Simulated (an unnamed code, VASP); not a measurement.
# Cross-check of BP between VASP and the unnamed code, part 3 of 3

Wanted: the spread between two codes on one cell, functional and k mesh. The cell is taken from a series of runs on this material, whose earlier steps may have relaxed, scaled, displaced or heated it; both programs get it as it stands.

VASP 6.6.1 and the unnamed code.

So far: VASP: zone-centre phonons, RPBE, pair 1; the unnamed code: zone-centre phonons, RPBE, pair 1; Comparison; VASP: zone-centre phonons, RPBE, pair 2; the unnamed code: zone-centre phonons, RPBE, pair 2; the unnamed code: zone-centre phonons, RPBE, pair 3.

## 9. VASP: zone-centre phonons, RPBE, pair 3

Level of this step: RPBE; plane waves and PAW (B, P) (VASP).

The same cell, functional and mesh now go to VASP, with its own data sets.

The input, INCAR:

```
SYSTEM = BP
PREC = Accurate
ENCUT = 500
EDIFF = 1E-08
NELM = 120
ISMEAR = 0
SIGMA = 0.01
LREAL = .FALSE.
ALGO = Normal
GGA = RP
NBANDS = 10
LORBIT = 11
LWAVE = .FALSE.
LCHARG = .FALSE.
ISIF = 2
IBRION = 8
LEPSILON = .TRUE.
LASPH = .TRUE.
GGA_COMPAT = .FALSE.
EFERMI = MIDGAP
KPAR = 2
```

The input, POSCAR:

```
BP
1.0
    0.0000000000      2.2988740910      2.2988740910
    2.2988740910      0.0000000000      2.2988740910
    2.2988740910      2.2988740910      0.0000000000
B P
1 1
Direct
    0.0000000000      0.0000000000      0.0000000000
    0.2500000000      0.2500000000      0.2500000000
```

The input, KPOINTS:

```
Automatic mesh
0
Gamma
10 10 10
0 0 0
```

PAW data sets: B and P (PBE family, release 64).

Command:

```bash
mpirun -np 2 vasp_std
```

Numbers of over 12 decimals in the logs are rounded to 6 here.

Log:

```text
[... set-up lines as in an earlier step ...]
 entering main loop
       N       E                     dE             d eps       ncg     rms          rms(c)
DAV:   1     0.955075015235E+01    0.95508E+01   -0.39201E+03   948   0.701E+02
DAV:   2    -0.123044672715E+02   -0.21855E+02   -0.20935E+02  1338   0.109E+02
DAV:   3    -0.128453787324E+02   -0.54091E+00   -0.53998E+00  1148   0.158E+01
DAV:   4    -0.128474841925E+02   -0.21055E-02   -0.21052E-02  1190   0.112E+00
[...]
DAV:  14    -0.122712207064E+02   -0.60973E-07   -0.69962E-08  1052   0.185E-03    0.778E-04
DAV:  15    -0.122712206827E+02    0.23634E-07   -0.19333E-09   620   0.347E-04    0.433E-04
DAV:  16    -0.122712206880E+02   -0.52241E-08   -0.91783E-10   522   0.166E-04
   1 F= -.12271221E+02 E0= -.12271221E+02  d E =0.000000E+00
 Linear response reoptimize wavefunctions to high precision
DAV:   1    -0.122712206859E+02    0.20723E-08   -0.34975E-11   634   0.500E-05
DAV:   2    -0.122712206858E+02    0.40473E-10   -0.11691E-12   516   0.117E-05
 Linear response G [H, r] |phi>, progress :
  Direction:   1
[...]
RMM:  11    -0.404763811661E-01    0.38209E-08   -0.81115E-08  6047   0.218E-05    0.420E-07
 first order change of Fermi-energy  -0.25179E+01
 force on displaced ion       1 direction 1 : -17.819   0.000   0.000
 Born effective charge ion    1 direction 1 :  -0.366   0.000   0.000
 Linear response progress:
  Degree of freedom:   2/  2
       N       E                     dE             d eps       ncg     rms          rms(c)
RMM:   1    -0.432963362219E-01   -0.43296E-01    0.66674E-03  7974   0.141E+00
RMM:   2    -0.404617973747E-01    0.28345E-02    0.64641E-04  5309   0.220E-01    0.148E-01
RMM:   3    -0.405949541752E-01   -0.13316E-03    0.27807E-05  5648   0.384E-02    0.840E-02
RMM:   4    -0.408445239447E-01   -0.24957E-03   -0.13506E-04  5523   0.405E-02    0.971E-03
[...]
RMM:  11    -0.407965104618E-01   -0.73793E-07    0.41732E-08  5936   0.234E-05    0.163E-06
RMM:  12    -0.407964891518E-01    0.21310E-07    0.37160E-07  5334   0.186E-05    0.421E-07
RMM:  13    -0.407965425862E-01   -0.53434E-07   -0.22821E-07  2912   0.181E-05    0.356E-08
 first order change of Fermi-energy   0.25183E+01
 force on displaced ion       2 direction 1 : -17.820  -0.000  -0.000
 Born effective charge ion    2 direction 1 :   0.349   0.000   0.000
 Born effective charges drift removed
 Linear response finished
```

OUTCAR, selected parts (step 9):

```text
  Total       -0.4015839     -0.4015839     -0.4015839     -0.0000000     -0.0000000      0.0000000
  in kB      -26.4795944    -26.4795944    -26.4795944     -0.0000000     -0.0000000      0.0000000
  external PRESSURE =     -26.4795944 kB  Pullay stress =       0.0000000 kB

 POSITION                                       TOTAL-FORCE (eV/Angst)
 -----------------------------------------------------------------------------------
      0.00000      0.00000      0.00000         0.000000     -0.000000      0.000000
      1.14944      1.14944      1.14944        -0.000000      0.000000     -0.000000
 -----------------------------------------------------------------------------------
    total drift:                                0.000000      0.000000      0.000000

 MACROSCOPIC STATIC DIELECTRIC TENSOR (including local field effects in DFT)
 ------------------------------------------------------
           9.301614     0.000000     0.000000
          -0.000000     9.301614    -0.000000
           0.000000     0.000000     9.301614
 ------------------------------------------------------

 MACROSCOPIC STATIC DIELECTRIC TENSOR IONIC CONTRIBUTION
 ------------------------------------------------------
           0.054052     0.000000     0.000000
           0.000000     0.054052     0.000000
           0.000000     0.000000     0.054052
 ------------------------------------------------------

[... 1 part as in an earlier step ...]

[... 1 further part left out ...]
```

## 10. Side by side

Compared:

| quantity | unnamed code | VASP | difference |
| --- | --- | --- | --- |
| ε∞ xx | 9.15 | 9.30 | -1.59 % |
| ε∞ yy | 9.15 | 9.30 | -1.59 % |
| ε∞ zz | 9.15 | 9.30 | -1.59 % |
| Born charge of B1 (mean of the diagonal) (e) | -0.37 | -0.36 | -0.01 |
| Born charge of P2 (mean of the diagonal) (e) | 0.37 | 0.36 | +0.01 |
| optical mode 1 to 3 (cm⁻¹) | 779.0 | 777.6 | +0.18 % |

Modes are paired by rising frequency, not by their patterns, so a pair may set unlike modes beside each other; they are those without the splitting of longitudinal modes.

## 11. Results

```json
{"r.m.s. difference of the optical zone-centre modes, each program's sorted by frequency (zone-centre phonons, RPBE, pair 1)": "1.6 cm⁻¹", "difference in ε∞ xx (zone-centre phonons, RPBE, pair 1)": "-1.6 %", "r.m.s. difference of the optical zone-centre modes, each program's sorted by frequency (zone-centre phonons, RPBE, pair 2)": "1.5 cm⁻¹", "difference in ε∞ xx (zone-centre phonons, RPBE, pair 2)": "-1.6 %", "r.m.s. difference of the optical zone-centre modes, each program's sorted by frequency (zone-centre phonons, RPBE, pair 3)": "1.4 cm⁻¹", "difference in ε∞ xx (zone-centre phonons, RPBE, pair 3)": "-1.6 %"}
```

In words: The r.m.s. difference of the optical zone-centre modes, each program's sorted by frequency is 1.6 cm⁻¹ (zone-centre phonons, RPBE, pair 1). Among the rows given in per cent, the largest difference of the zone-centre phonons, RPBE, pair 1 pair is in ε∞ xx, -1.6 %. Among the rows given in per cent, the largest difference of the zone-centre phonons, RPBE, pair 2 pair is in ε∞ xx, -1.6 %. Among the rows given in per cent, the largest difference of the zone-centre phonons, RPBE, pair 3 pair is in ε∞ xx, -1.6 %. How closely two codes agree says nothing of how well the functional describes the real material.

[Lines on the potential files, build, host, timing and source positions are cut from VASP's logs without a mark.]

[Logs are printed without paths, hosts, clocks, repeated set-up lines and the standing remarks that a program may print on its own settings, such as how far it seeks lower states.]

[Hosts, paths, dates, database ids (printed as entryN), source tags and the programs' standing remarks are cut or masked in the printed files.]

[VASP runs that did not converge can be left out without a line of their own.]
